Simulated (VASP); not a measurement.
# RbIO3 (R3m) in VASP: single point with LDA

Aim: the single point of RbIO3 with LDA.

All numbers are computed with VASP 6.6.1; they aren't measurements. Logs are shortened: lines on timing, memory, paths and dates and some standing lists are left out, and cuts for length are marked.

## (1) The structure

It takes space group R3m (No. 160, trigonal). Conventional cell: a = 6.375 Å, b = 6.375 Å, c = 7.866 Å, α = 90.00°, β = 90.00°, γ = 120.00°. Rb (site symmetry 3m) has 12 O at 3.09 to 3.36 Å as nearest neighbours. I (site symmetry 3m) has 3 O at 1.82 Å as nearest neighbours. O (site symmetry m) has 1 I at 1.82 Å as nearest neighbours.

The cell comes from a database or a generator and needn't be the stable form of this composition.

## (2) Single point, LDA

The input, INCAR:

```
SYSTEM = RbIO3
ALGO = Normal
EDIFF = 1E-6
ENCUT = 520
GGA = CA
ISIF = 2
ISMEAR = 0
LASPH = .True.
LCHARG = .True.
LELF = .True.
LREAL = .False.
LVHAR = .True.
LWAVE = .False.
NBANDS = 25
NELM = 100
PREC = Accurate
SIGMA = 0.1
```

The input, KPOINTS:

```
k-points
0
Gamma
  6 6 6
  0 0 0
```

The input, POSCAR:

```
RbIO3
1.0
    3.1877289266      1.8404361539      2.6221107206
   -3.1877289266      1.8404361539      2.6221107206
    0.0000000000     -3.6808723078      2.6221107206
Rb I O
1 1 3
Direct
    0.5156429500      0.5156429500      0.5156429500
    0.0010502000      0.0010502000      0.0010502000
    0.0365325900      0.6019416700      0.0365325900
    0.0365325900      0.0365325900      0.6019416700
    0.6019416700      0.0365325900      0.0365325900
```

Potentials or basis: VASP PAW LDA potentials, release 64 (Rb_sv, I, O).

On the command line:

```bash
$ cat potpaw_LDA.64/Rb_sv/POTCAR potpaw_LDA.64/I/POTCAR potpaw_LDA.64/O/POTCAR > POTCAR
$ mpirun -np 1 vasp_std > vasp.out
```

OUTCAR:

```text
SYSTEM = RbIO3
   EDIFF = 1E-6
   ENCUT = 520
   GGA = CA
   ISIF = 2
   ISMEAR = 0
   LASPH = .True.
   LREAL = .False.
   NELM = 100
   PREC = Accurate

 ion  position               nearest neighbor table
   1  0.516  0.516  0.516-   3 3.09   5 3.09   4 3.09   4 3.21   4 3.21   5 3.21   3 3.21   5 3.21
                             3 3.21   5 3.36   3 3.36   4 3.36   2 3.82   2 3.87   2 3.87   2 3.87
   2  0.001  0.001  0.001-   3 1.82   5 1.82   4 1.82   3 2.73   5 2.73   4 2.73   1 3.82   1 3.87
                             1 3.87   1 3.87   1 3.95   1 3.95   1 3.95   1 4.05
   3  0.037  0.602  0.037-   2 1.82   2 2.73   1 3.09   1 3.21   1 3.21   1 3.36
   4  0.037  0.037  0.602-   2 1.82   2 2.73   1 3.09   1 3.21   1 3.21   1 3.36
   5  0.602  0.037  0.037-   2 1.82   2 2.73   1 3.09   1 3.21   1 3.21   1 3.36

  LATTYP: Found a trigonal (rhomboedric) cell.
 ALAT       =     4.5193235752
 COS(alpha) =     0.0049477451

  Lattice vectors:

 A1 = (   3.1877289266,   1.8404361539,   2.6221107206)
 A2 = (  -3.1877289266,   1.8404361539,   2.6221107206)
 A3 = (   0.0000000000,  -3.6808723078,   2.6221107206)

Analysis of symmetry for initial positions (statically):
=====================================================================
 Subroutine PRICEL returns:
 Original cell was already a primitive cell.

 Routine SETGRP: Setting up the symmetry group for a
 trigonal (rhombohedral) supercell.

 Subroutine GETGRP returns: Found  6 space group operations
 (whereof  6 operations were pure point group operations)
 out of a pool of 12 trial point group operations.

The static configuration has the point symmetry C_3v.

Analysis of symmetry for dynamics (positions and initial velocities):
=====================================================================
 Subroutine PRICEL returns:
 Original cell was already a primitive cell.

 Routine SETGRP: Setting up the symmetry group for a
 trigonal (rhombohedral) supercell.

 Subroutine GETGRP returns: Found  6 space group operations
 (whereof  6 operations were pure point group operations)
 out of a pool of 12 trial point group operations.

The dynamic configuration has the point symmetry C_3v.

 Subroutine INISYM returns: Found  6 space group operations
 (whereof  6 operations are pure point group operations),
 and found     1 'primitive' translations

----------------------------------------------------------------------------------------

[... 100 lines left out ...]
   EDIFFG = 0.1E-04   stopping-criterion for IOM
   NSW    =      0    number of steps for IOM
   IBRION =     -1    ionic relax: 0-MD 1-quasi-New 2-CG
   NFREE  =      0    steps in history (QN), initial steepest desc. (CG)
   ISIF   =      2    stress and relaxation
   ISYM   =      2    0-nonsym 1-usesym 2-fastsym
   POTIM  = 0.5000    time-step for ionic-motion
   TEBEG  =    0.0;   TEEND  =   0.0 temperature during run
   PSTRESS=    0.0 pullay stress
   NELECT =      34.0000    total number of electrons
   NUPDOWN=      -1.0000    fix difference up-down
   EMIN   =  10.00;   EMAX   =-10.00  energy-range for DOS
   EFERMI =   0.00;   METHOD = LEGACY
   ISMEAR =     0;   SIGMA  =   0.10  broadening in eV -4-tet -1-fermi 0-gaus
   EFERMI_NEDOS =   21; number of points for ismear=-14 and -15
   IALGO  =     38    algorithm
   IMIX   =      4    mixing-type and parameters
     AMIX     =   0.40;   BMIX     =  1.00
     AMIX_MAG =   1.60;   BMIX_MAG =  1.00
  volume/ion in A,a.u.               =      18.46       124.58
  Fermi-wavevector in a.u.,A,eV,Ry     =   1.173545  2.217678 18.738043  1.377207
  Thomas-Fermi vector in A             =   2.309956
   LORBIT       =      0    0 simple, 1 ext, 2 COOP (PROOUT), +10 PAW based schemes
   GGA     = CA    functional components
   LHFCALC =     F    Hartree Fock is set to
   AEXX    =    0.0000 exact exchange contribution
   IVDW    =     0    specifies the selected vdW correction
   LEPSILON=     F    determine dielectric tensor
   LRPA    =     F    only Hartree local field effects (RPA)
 non-spin polarized calculation
 Gauss-broadening in eV      SIGMA  =   0.10
  energy-cutoff  :      520.00
  volume of cell :       92.30
 maximum number of plane-waves:      2517
 NGX is ok and might be reduce to    36
   NGX = 17   NGY = 17   NGZ = 17

 number of electron      34.0000005 magnetization

 Free energy of the ion-electron system (eV)
  ---------------------------------------------------
  ext. energy  EPLUGINS =         0.00000000
  ---------------------------------------------------
  free energy    TOTEN  =       -25.23655883 eV

  energy without entropy =      -25.23655883  energy(sigma->0) =      -25.23655883

 E-fermi :   1.8804     XC(G=0):  -9.6413

 val. band max:        1.4281088464   @ k =   0.5000   0.5000   0.5000
 cond. band min:       4.1611314111   @ k =   0.5000   0.5000   0.5000
 fundamental gap:      2.7330225647
 Fermi energy:         1.8804173577

 k-point     1 :       0.0000    0.0000    0.0000
  band No.  band energies     occupation
      1     -22.8467      2.00000
      2     -18.5842      2.00000
      3     -15.3618      2.00000
      4     -15.3618      2.00000
      5      -7.7104      2.00000
      6      -7.0675      2.00000
[... 661 lines left out ...]
     24      10.8943      0.00000
     25      11.1321      0.00000

 [... further k-points ...]

------------------------ aborting loop because EDIFF is reached ----------------------------------------

  FORCE on cell =-STRESS in cart. coord.  units (eV):
  Direction    XX          YY          ZZ          XY          YZ          ZX
  --------------------------------------------------------------------------------------
  -------------------------------------------------------------------------------------
  Total       -1.4303138     -1.4303138     -1.4378209     -0.0000000     -0.0000000      0.0000000
  in kB      -24.8277578    -24.8277578    -24.9580676     -0.0000000     -0.0000000      0.0000000
  external PRESSURE =     -24.8711944 kB  Pullay stress =       0.0000000 kB

 VOLUME and BASIS-vectors are now :
 -----------------------------------------------------------------------------
  energy-cutoff  :      520.00
  volume of cell :       92.30
      direct lattice vectors                 reciprocal lattice vectors
     3.187728927  1.840436154  2.622110721     0.156851480  0.090558244  0.127124050
    -3.187728927  1.840436154  2.622110721    -0.156851480  0.090558244  0.127124050
     0.000000000 -3.680872308  2.622110721     0.000000000 -0.181116488  0.127124050

 POSITION                                       TOTAL-FORCE (eV/Angst)
 -----------------------------------------------------------------------------------
      0.00000      0.00000      4.05622        -0.000000     -0.000000     -0.055749
      0.00000      0.00000      0.00826        -0.000000      0.000000      0.365436
     -1.80237      1.04060      1.76994         0.149865     -0.086524     -0.103229
      0.00000     -2.08120      1.76994        -0.000000      0.173049     -0.103229
      1.80237      1.04060      1.76994        -0.149865     -0.086524     -0.103229
 -----------------------------------------------------------------------------------
    total drift:                               -0.000000      0.000000     -0.000486

  FREE ENERGIE OF THE ION-ELECTRON SYSTEM (eV)
  ---------------------------------------------------
  free  energy   TOTEN  =       -25.2365588314 eV

  energy  without entropy=      -25.2365588314  energy(sigma->0) =      -25.23655883
```

OSZICAR:

```text
N       E                     dE             d eps       ncg     rms          rms(c)
DAV:   1     0.190932854675E+03    0.19093E+03   -0.16561E+04  1600   0.122E+03
DAV:   2    -0.193204986049E+02   -0.21025E+03   -0.20406E+03  2169   0.266E+02
DAV:   3    -0.311842931523E+02   -0.11864E+02   -0.11797E+02  2243   0.642E+01
DAV:   4    -0.314356933450E+02   -0.25140E+00   -0.25125E+00  2354   0.750E+00
DAV:   5    -0.314384527634E+02   -0.27594E-02   -0.27592E-02  2117   0.687E-01    0.332E+01
DAV:   6    -0.254509816435E+02    0.59875E+01   -0.22548E+01  1695   0.294E+01    0.142E+01
DAV:   7    -0.253183831320E+02    0.13260E+00   -0.23281E+00  2007   0.875E+00    0.134E+01
DAV:   8    -0.252678755345E+02    0.50508E-01   -0.99962E-02  1921   0.202E+00    0.943E+00
DAV:   9    -0.252387743310E+02    0.29101E-01   -0.40907E-02  2011   0.148E+00    0.127E+00
DAV:  10    -0.252366808085E+02    0.20935E-02   -0.90750E-03  1887   0.581E-01    0.143E+00
DAV:  11    -0.252365934221E+02    0.87386E-04   -0.11362E-03  2031   0.184E-01    0.740E-01
DAV:  12    -0.252366040494E+02   -0.10627E-04   -0.13355E-04  1989   0.683E-02    0.255E-01
DAV:  13    -0.252365581142E+02    0.45935E-04   -0.11814E-04  1815   0.681E-02    0.832E-02
DAV:  14    -0.252365595339E+02   -0.14197E-05   -0.12498E-05  1928   0.204E-02    0.207E-02
DAV:  15    -0.252365588314E+02    0.70249E-06   -0.26221E-06  1619   0.106E-02
   1 F= -.25236559E+02 E0= -.25236559E+02  d E =-.340444E-12
```

stdout:

```text
POSCAR found type information on POSCAR RbI O
 POSCAR found :  3 types and       5 ions
 scaLAPACK will be used
 LDA part: xc-table for (Slater(with rela. corr.)+CA(PZ))
 , standard interpolation
 POSCAR, INCAR and KPOINTS ok, starting setup
 FFT: planning ... GRIDC
 FFT: planning ... GRID_SOFT
 FFT: planning ... GRID
 WAVECAR not read
 entering main loop
```

Run time: 48 s. Hardware: 1 thread of Intel Xeon Platinum 8488C (Sapphire Rapids), shared host; peak memory 0.21 GiB.

Results:

```
Free energy            : -25.2366 eV
Pressure               : -2.5 GPa
Largest force          : 0.365 eV/Å
Band gap on the k mesh : 2.73 eV, direct
```

Forces in eV/Å, atoms in the order of the input:
```
Rb   0.000  0.000 -0.056
I    0.000  0.000  0.365
O    0.150 -0.087 -0.103
O    0.000  0.173 -0.103
O   -0.150 -0.087 -0.103
```

Levels at points of the mesh, in eV from the valence-band top:
```csv
k point,band 15,band 16,band 17,band 18,band 19,band 20
"(0.00, 0.00, 0.00)",-1.26,-1.25,-1.09,5.25,6.79,6.79
"(0.50, 0.00, 0.00)",-1.38,-1.12,-1.04,4.21,6.33,6.55
"(0.50, 0.50, 0.00)",-1.33,-0.69,-0.49,3.39,4.03,6.12
"(0.50, 0.50, 0.50)",-0.97,-0.56,0.00,2.73,2.73,4.12
```

Caveat: spin-orbit coupling is left out, which moves the levels of the heavy elements. A k mesh can miss the band edges.
